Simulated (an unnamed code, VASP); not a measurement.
One calculation of NaCoO3, two programs

INCAR

```
SYSTEM = NaCoO3
PREC = Accurate
ENCUT = 520
EDIFF = 1E-6
ISMEAR = -1
SIGMA = 0.05
LREAL = .False.
LASPH = .True.
NELM = 120
ALGO = Fast
ISIF = 2
LWAVE = .False.
LCHARG = .False.
ISPIN = 2
MAGMOM = 2 0 0 0 0
LORBIT = 11
LMAXMIX = 4
GGA = PE
IBRION = 2
NSW = 60
EDIFFG = -0.01
```

Contents of KPOINTS:

```
regular mesh
0
Gamma
  5 5 5
  0 0 0
```

File POSCAR:

```
NaCoO3
1.0
    3.7633690000      0.0752673800      0.0000000000
    0.0752673800      3.7633690000      0.0000000000
    0.0000000000      0.0000000000      3.7633690000
Co Na O
1 1 3
Direct
    0.5000000000      0.5000000000      0.5000000000
    0.0000000000      0.0000000000      0.0000000000
    0.0000000000      0.5000000000      0.5000000000
    0.5000000000      0.0000000000      0.5000000000
    0.5000000000      0.5000000000      0.0000000000
```

Contents of input.yaml:

```yaml
crystal:
  lattice:
    - [3.763369, 0.07526738, 0.0]
    - [0.07526738, 3.763369, 0.0]
    - [0.0, 0.0, 3.763369]
  atoms:
    - { symbol: Co, position: [0.5, 0.5, 0.5], spin: 2.0 }
    - { symbol: Na, position: [0.0, 0.0, 0.0] }
    - { symbol: O, position: [0.0, 0.5, 0.5] }
    - { symbol: O, position: [0.5, 0.0, 0.5] }
    - { symbol: O, position: [0.5, 0.5, 0.0] }
hamiltonian:
  xc: pbe
  pseudopotentials: { kind: paw }
magnetization:
  spin_polarized: true
kpoints:
  mp_grid: { grid: [5, 5, 5] }
scf:
  occupations: { method: fermi_dirac, width: 0.05 }
output:
  forces: true
  stress: true
  eigenvalues: true
relax:
  f_tol: 0.01
  max_steps: 40
```

Change from the starting cell: strain = 0.04.

Alike in both runs: task relaxation of the atoms; functional PBE; k mesh 5 × 5 × 5; occupations fermi-dirac, width 0.05 eV; collinear spin, ferromagnetic start.

```csv
,VASP,unnamed code
version,VASP 6.6.1,unnamed code
potentials or method,"VASP PAW PBE potentials, release 64 (Co, Na_pv, O)",unnamed-code PAW
plane-wave cutoff (eV),520,420
valence electrons in the cell,34,44
```

```csv
,VASP,unnamed code,unnamed code less VASP
"gap on the k mesh at the Fermi level, each at its own relaxed structure (eV)",none,none,-
net moment per atom (μB),0.62,0.62,0.000
```

A gap of «none» marks a metal or a gap that the smearing closes. The two sets of potentials don't hold the same shells in valence.

Caveats: the relaxation stopped at its first step, so nothing moved; a cell with one magnetic atom can't hold antiferromagnetic order, which such compounds often take; semilocal functionals often make such compounds metallic where correlation or magnetic order opens a gap, which also shifts bond lengths.

Cost of the runs:

|  | VASP | unnamed code |
| --- | --- | --- |
| wall time | not given | 4.6 s |
| run on | 1 core | 2 threads |
| processor | Intel Xeon Platinum 8559C (Emerald Rapids) | Arm Neoverse V2 |
| launch command | `mpirun -np 1 vasp_std > vasp.out` | `dft run input.yaml --threads 2 --pin off --max-ram 5632MiB --backend cpu --events-out ev --progress --plain --runs-dir out` |

Each run was timed once on a host shared with other jobs, which can slow it. The unnamed code's time covers its whole relaxation. The unnamed code was a development build. These times show the scale of the cost.
